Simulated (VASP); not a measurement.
# Si in VASP: relaxation of the atoms with LDA

Aim: the relaxation of the atoms of Si with LDA.

Everything below comes from runs of VASP 6.6.1. Logs are shortened: lines on timing, memory, paths and dates and some standing lists are left out, and cuts for length are marked.

**1. The cell of the first run**

The cell holds a slab with vacuum, 4 atoms: a = 3.820 Å, b = 3.820 Å, c = 17.899 Å, α = 90.00°, β = 90.00°, γ = 120.00°.

**2. Relaxation of the atoms, LDA**

Input file INCAR:

```
ALGO = Normal
DIPOL = 0.5 0.5 0.500
EDIFF = 1E-7
EDIFFG = -0.03
ENCUT = 520
IBRION = 2
IDIPOL = 3
ISIF = 2
ISMEAR = 0
LASPH = True
LCHARG = False
LDIPOL = True
LREAL = False
LWAVE = False
NELM = 80
NSW = 70
PREC = Accurate
SIGMA = 0.05
```

Input file KPOINTS:

```
k-points
0
Gamma
  9 9 1
```

Input file POSCAR:

```
Si
1.0
    3.8197534856      0.0000000000      0.0000000000
   -1.9098767428      3.3080035547      0.0000000000
    0.0000000000      0.0000000000     17.8985195762
Si
4
Selective dynamics
Direct
    0.3333333333      0.6666666667      0.3910937980  F F F
    0.0000000000      0.0000000000      0.4346562788  F F F
    0.0000000000      0.0000000000      0.5653437212  T T T
    0.6666666667      0.3333333333      0.6089062020  T T T
```

Potentials or basis: VASP PAW LDA potentials, release 64 (Si).

The run is started by

```bash
$ cat potpaw_LDA.64/Si/POTCAR > POTCAR
$ mpirun -np 1 vasp_std > vasp.out
```

OUTCAR:

```text
EDIFF = 1E-7
   EDIFFG = -0.03
   ENCUT = 520
   IBRION = 2
   ISIF = 2
   ISMEAR = 0
   LASPH = True
   LREAL = False
   NELM = 80
   NSW = 70
   PREC = Accurate

 ion  position               nearest neighbor table
   1  0.333  0.667  0.391-   2 2.34   2 2.34   2 2.34
   2  0.000  0.000  0.435-   1 2.34   1 2.34   1 2.34   3 2.34
   3  0.000  0.000  0.565-   4 2.34   4 2.34   4 2.34   2 2.34
   4  0.667  0.333  0.609-   3 2.34   3 2.34   3 2.34

  LATTYP: Found a hexagonal cell.
 ALAT       =     3.8197534856
 C/A-ratio  =     4.6857787142

  Lattice vectors:

 A1 = (   3.8197534856,   0.0000000000,   0.0000000000)
 A2 = (  -1.9098767428,   3.3080035547,   0.0000000000)
 A3 = (   0.0000000000,   0.0000000000,  17.8985195762)

Analysis of symmetry for initial positions (statically):
=====================================================================
 Subroutine PRICEL returns:
 Original cell was already a primitive cell.

 Routine SETGRP: Setting up the symmetry group for a
 hexagonal supercell.

 Subroutine GETGRP returns: Found 12 space group operations
 (whereof 12 operations were pure point group operations)
 out of a pool of 24 trial point group operations.

The static configuration has the point symmetry D_3d.

Analysis of symmetry for dynamics (positions and initial velocities):
=====================================================================
 Subroutine PRICEL returns:
 Original cell was already a primitive cell.

 Routine SETGRP: Setting up the symmetry group for a
 hexagonal supercell.

 Subroutine GETGRP returns: Found 12 space group operations
 (whereof 12 operations were pure point group operations)
 out of a pool of 24 trial point group operations.

The dynamic configuration has the point symmetry D_3d.

Analysis of constrained symmetry for selective dynamics:
=====================================================================
 Subroutine PRICEL returns:
 Original cell was already a primitive cell.

 Routine SETGRP: Setting up the symmetry group for a
 hexagonal supercell.

 Subroutine GETGRP returns: Found  6 space group operations
 (whereof  6 operations were pure point group operations)
 out of a pool of 24 trial point group operations.

The constrained configuration has the point symmetry C_3v.

 Subroutine INISYM returns: Found  6 space group operations
 (whereof  6 operations are pure point group operations),
 and found     1 'primitive' translations

----------------------------------------------------------------------------------------

                                     Primitive cell

  volume of cell :     226.1614

  direct lattice vectors                    reciprocal lattice vectors
     3.819753486  0.000000000  0.000000000     0.261796999  0.151148568  0.000000000
    -1.909876743  3.308003555  0.000000000     0.000000000  0.302297136  0.000000000
     0.000000000  0.000000000 17.898519576     0.000000000  0.000000000  0.055870543

  length of vectors
     3.819753486  3.819753486 17.898519576     0.302297136  0.302297136  0.055870543

  position of ions in fractional coordinates (direct lattice)
     0.333333333  0.666666667  0.391093798
     0.000000000  0.000000000  0.434656279
     0.000000000  0.000000000  0.565343721
     0.666666667  0.333333333  0.608906202

  ion indices of the primitive-cell ions
   primitive index   ion index
                 1           1
                 2           2
                 3           3
                 4           4

----------------------------------------------------------------------------------------

 KPOINTS: k-points

Automatic generation of k-mesh.
 Grid dimensions read from file:
 generate k-points for:    9    9    1

 Generating k-lattice:

  Cartesian coordinates                     Fractional coordinates (reciprocal lattice)
     0.029088555  0.016794285  0.000000000     0.111111111  0.000000000  0.000000000
     0.000000000  0.033588571  0.000000000     0.000000000  0.111111111  0.000000000
     0.000000000  0.000000000  0.055870543     0.000000000  0.000000000  1.000000000

  Length of vectors
     0.033588571  0.033588571  0.055870543

  Shift w.r.t. Gamma in fractional coordinates (k-lattice)
     0.000000000  0.000000000  0.000000000

 Subroutine IBZKPT returns following result:
 ===========================================

 Found     12 irreducible k-points:

 Following reciprocal coordinates:
            Coordinates               Weight
  0.000000  0.000000  0.000000      1.000000
  0.111111  0.000000  0.000000      6.000000
  0.222222  0.000000  0.000000      6.000000
  0.333333  0.000000  0.000000      6.000000
  0.444444  0.000000  0.000000      6.000000
  0.111111  0.111111  0.000000      6.000000
  0.222222  0.111111  0.000000     12.000000
  0.333333  0.111111  0.000000     12.000000
  0.444444  0.111111  0.000000      6.000000
  0.222222  0.222222  0.000000      6.000000
  0.333333  0.222222  0.000000     12.000000
  0.333333  0.333333  0.000000      2.000000
   k-points           NKPTS =     12   k-points in BZ     NKDIM =     12   number of bands    NBANDS=     12
   number of dos      NEDOS =    301   number of ions     NIONS =      4
   total plane-waves  NPLWV = 109760
   dimension x,y,z NGX =    28 NGY =   28 NGZ =  140
   dimension x,y,z NGXF=    56 NGYF=   56 NGZF=  280
   ions per type =               4
   NGX,Y,Z   is equivalent  to a cutoff of  12.19, 12.19, 13.00 a.u.
   NGXF,Y,Z  is equivalent  to a cutoff of  24.37, 24.37, 26.01 a.u.
 SYSTEM =  unknown system
   PREC   = accura    normal or accurate (medium, high low for compatibility)
   ISTART =      0    job   : 0-new  1-cont  2-samecut
   ICHARG =      2    charge: 1-file 2-atom 10-const
   ISPIN  =      1    spin polarized calculation?
   LNONCOLLINEAR =      F non collinear calculations
   LSORBIT =      F    spin-orbit coupling
   LASPH  =      T    aspherical Exc in radial PAW
   ENCUT  =  520.0 eV  38.22 Ry    6.18 a.u.   7.10  7.10 33.28*2*pi/ulx,y,z
   NELM   =     80;   NELMIN=  2; NELMDL= -5     # of ELM steps
   EDIFF  = 0.1E-06   stopping-criterion for ELM
   LREAL  =      F    real-space projection
   EDIFFG = -.3E-01   stopping-criterion for IOM
   NSW    =     70    number of steps for IOM
   IBRION =      2    ionic relax: 0-MD 1-quasi-New 2-CG
   NFREE  =      1    steps in history (QN), initial steepest desc. (CG)
   ISIF   =      2    stress and relaxation
   ISYM   =      2    0-nonsym 1-usesym 2-fastsym
   POTIM  = 0.5000    time-step for ionic-motion
   TEBEG  =    0.0;   TEEND  =   0.0 temperature during run
   PSTRESS=    0.0 pullay stress
   NELECT =      16.0000    total number of electrons
   NUPDOWN=      -1.0000    fix difference up-down
   EMIN   =  10.00;   EMAX   =-10.00  energy-range for DOS
   EFERMI =   0.00;   METHOD = LEGACY
   ISMEAR =     0;   SIGMA  =   0.05  broadening in eV -4-tet -1-fermi 0-gaus
   EFERMI_NEDOS =   21; number of points for ismear=-14 and -15
   IALGO  =     38    algorithm
   IMIX   =      4    mixing-type and parameters
     AMIX     =   0.40;   BMIX     =  1.00
     AMIX_MAG =   1.60;   BMIX_MAG =  1.00
  volume/ion in A,a.u.               =      56.54       381.55
  Fermi-wavevector in a.u.,A,eV,Ry     =   0.677083  1.279502  6.237477  0.458442
  Thomas-Fermi vector in A             =   1.754587
   LORBIT       =      0    0 simple, 1 ext, 2 COOP (PROOUT), +10 PAW based schemes
   GGA     = CA    functional components
   LHFCALC =     F    Hartree Fock is set to
   AEXX    =    0.0000 exact exchange contribution
   IVDW    =     0    specifies the selected vdW correction
   LEPSILON=     F    determine dielectric tensor
   LRPA    =     F    only Hartree local field effects (RPA)
 conjugate gradient relaxation of ions
 non-spin polarized calculation
 Gauss-broadening in eV      SIGMA  =   0.05
  energy-cutoff  :      520.00
  volume of cell :      226.16
 maximum number of plane-waves:      6135
   NGX = 15   NGY = 15   NGZ = 67

 dipolmoment           0.000000      0.000000      0.000000 electrons x Angstroem

--------------------------------------- Ionic step        1  -------------------------------------------

 number of electron      16.0000000 magnetization

 Free energy of the ion-electron system (eV)
  ---------------------------------------------------
  ext. energy  EPLUGINS =         0.00000000
  ---------------------------------------------------
  free energy    TOTEN  =       -21.47060971 eV

  energy without entropy =      -21.46848905  energy(sigma->0) =      -21.46954938

------------------------ aborting loop because EDIFF is reached ----------------------------------------

  FORCE on cell =-STRESS in cart. coord.  units (eV):
  Direction    XX          YY          ZZ          XY          YZ          ZX
  --------------------------------------------------------------------------------------
  -------------------------------------------------------------------------------------
  Total       -1.4712255     -1.4712255      0.4879256     -0.0000000     -0.0000000      0.0000000
  in kB      -10.4224882    -10.4224882      3.4565733     -0.0000000     -0.0000000      0.0000000
  external PRESSURE =      -5.7961344 kB  Pullay stress =       0.0000000 kB
[... 63 lines left out ...]
--------------------------------------- Ionic step        3  -------------------------------------------

 number of electron      16.0000000 magnetization

------------------------ aborting loop because EDIFF is reached ----------------------------------------

 vacuum level on the upper side and lower side of the slab       (xc-potential included)        -0.076         0.061

  FORCE on cell =-STRESS in cart. coord.  units (eV):
  Direction    XX          YY          ZZ          XY          YZ          ZX
  --------------------------------------------------------------------------------------
  -------------------------------------------------------------------------------------
  Total       -0.8672533     -0.8672533     -0.2057473      0.0000000     -0.0000000     -0.0000000
  in kB       -6.1438151     -6.1438151     -1.4575594      0.0000000     -0.0000000     -0.0000000
  external PRESSURE =      -4.5817299 kB  Pullay stress =       0.0000000 kB

 VOLUME and BASIS-vectors are now :
 -----------------------------------------------------------------------------
  energy-cutoff  :      520.00
  volume of cell :      226.16
      direct lattice vectors                 reciprocal lattice vectors
     3.819753486  0.000000000  0.000000000     0.261796999  0.151148568  0.000000000
    -1.909876743  3.308003555  0.000000000     0.000000000  0.302297136  0.000000000
     0.000000000  0.000000000 17.898519576     0.000000000  0.000000000  0.055870543
[... 166 lines left out ...]
  energy  without entropy=      -21.5352503801  energy(sigma->0) =      -21.53637895

--------------------------------------- Ionic step        8  -------------------------------------------

 number of electron      16.0000001 magnetization

 dipolmoment           0.000000      0.000000     -0.009067 electrons x Angstroem

 Free energy of the ion-electron system (eV)
  ---------------------------------------------------
  ext. energy  EPLUGINS =         0.00000000
  ---------------------------------------------------
  free energy    TOTEN  =       -21.53773906 eV

  energy without entropy =      -21.53553101  energy(sigma->0) =      -21.53663504

 E-fermi :  -1.2806     XC(G=0):  -4.2560

 val. band max:       -1.2842155309   @ k =   0.3333   0.3333   0.0000
 cond. band min:      -0.9148969796   @ k =   0.2222   0.2222   0.0000
 fundamental gap:      0.3693185513
 Fermi energy:        -1.2806052512

 k-point     1 :       0.0000    0.0000    0.0000
  band No.  band energies     occupation
      1     -12.5988      2.00000
      2     -11.4020      2.00000
      3      -6.2583      2.00000
      4      -2.7124      2.00000
      5      -2.1087      2.00000
      6      -2.1087      2.00000
      7      -1.3720      1.99028
      8      -1.3720      1.99028
      9      -0.0103      0.00000
     10       1.1652      0.00000
     11       1.6691      0.00000
     12       2.0407      0.00000
[... 151 lines left out ...]
 k-point    12 :       0.3333    0.3333    0.0000
  band No.  band energies     occupation
      1      -9.7015      2.00000
      2      -8.7540      2.00000
      3      -8.3726      2.00000
      4      -7.9088      2.00000
      5      -5.4505      2.00000
      6      -5.0437      2.00000
      7      -3.4513      2.00000
      8      -1.3306      1.84227
      9      -1.2842      1.08133
     10       1.9666      0.00000
     11       2.6689      0.00000
     12       2.7108      0.00000

------------------------ aborting loop because EDIFF is reached ----------------------------------------

 vacuum level on the upper side and lower side of the slab       (xc-potential included)        -0.156        -0.036

  FORCE on cell =-STRESS in cart. coord.  units (eV):
  Direction    XX          YY          ZZ          XY          YZ          ZX
  --------------------------------------------------------------------------------------
  -------------------------------------------------------------------------------------
  Total       -0.9308314     -0.9308314     -0.5469637      0.0000000      0.0000000     -0.0000000
  in kB       -6.5942162     -6.5942162     -3.8748121      0.0000000      0.0000000     -0.0000000
  external PRESSURE =      -5.6877482 kB  Pullay stress =       0.0000000 kB

 VOLUME and BASIS-vectors are now :
 -----------------------------------------------------------------------------
  energy-cutoff  :      520.00
  volume of cell :      226.16
      direct lattice vectors                 reciprocal lattice vectors
     3.819753486  0.000000000  0.000000000     0.261796999  0.151148568  0.000000000
    -1.909876743  3.308003555  0.000000000     0.000000000  0.302297136  0.000000000
     0.000000000  0.000000000 17.898519576     0.000000000  0.000000000  0.055870543
[... 10 lines left out ...]
  FREE ENERGIE OF THE ION-ELECTRON SYSTEM (eV)
  ---------------------------------------------------
  free  energy   TOTEN  =       -21.5377390602 eV

  energy  without entropy=      -21.5355310134  energy(sigma->0) =      -21.53663504

 reached required accuracy - stopping structural energy minimisation

 vacuum level on the upper side and lower side of the slab         3.644         3.765
```

Wall time 2.9 min (1 thread of Intel Xeon Platinum 8488C (Sapphire Rapids), shared host); peak memory 0.25 GiB.

What came out:

| Quantity | Value |
| --- | --- |
| Free energy | -21.5377 eV |
| Energy gained by relaxing | 16.8 meV/atom |
| Ionic steps | 8 |

The path:
```
step  energy change (eV)  largest force on free atoms (eV/Å)  pressure (GPa)
   1              0.0000                              1.1160           -0.58
   2             -0.0529                              0.4866           -0.52
   3             -0.0660                              0.0698           -0.46
   4             -0.0662                              0.0561           -0.45
   5             -0.0661                              0.0669           -0.45
   6             -0.0664                              0.0589           -0.46
   7             -0.0669                              0.0348           -0.50
   8             -0.0671                              0.0136           -0.57
```

Final structure:
```
Si
1.0
     3.81975    0.00000    0.00000
    -1.90988    3.30800    0.00000
     0.00000    0.00000   17.89852
Si
4
Direct
  0.33333 0.66667 0.39109
  0.00000 0.00000 0.43466
  0.00000 0.00000 0.57207
  0.66667 0.33333 0.60800
```
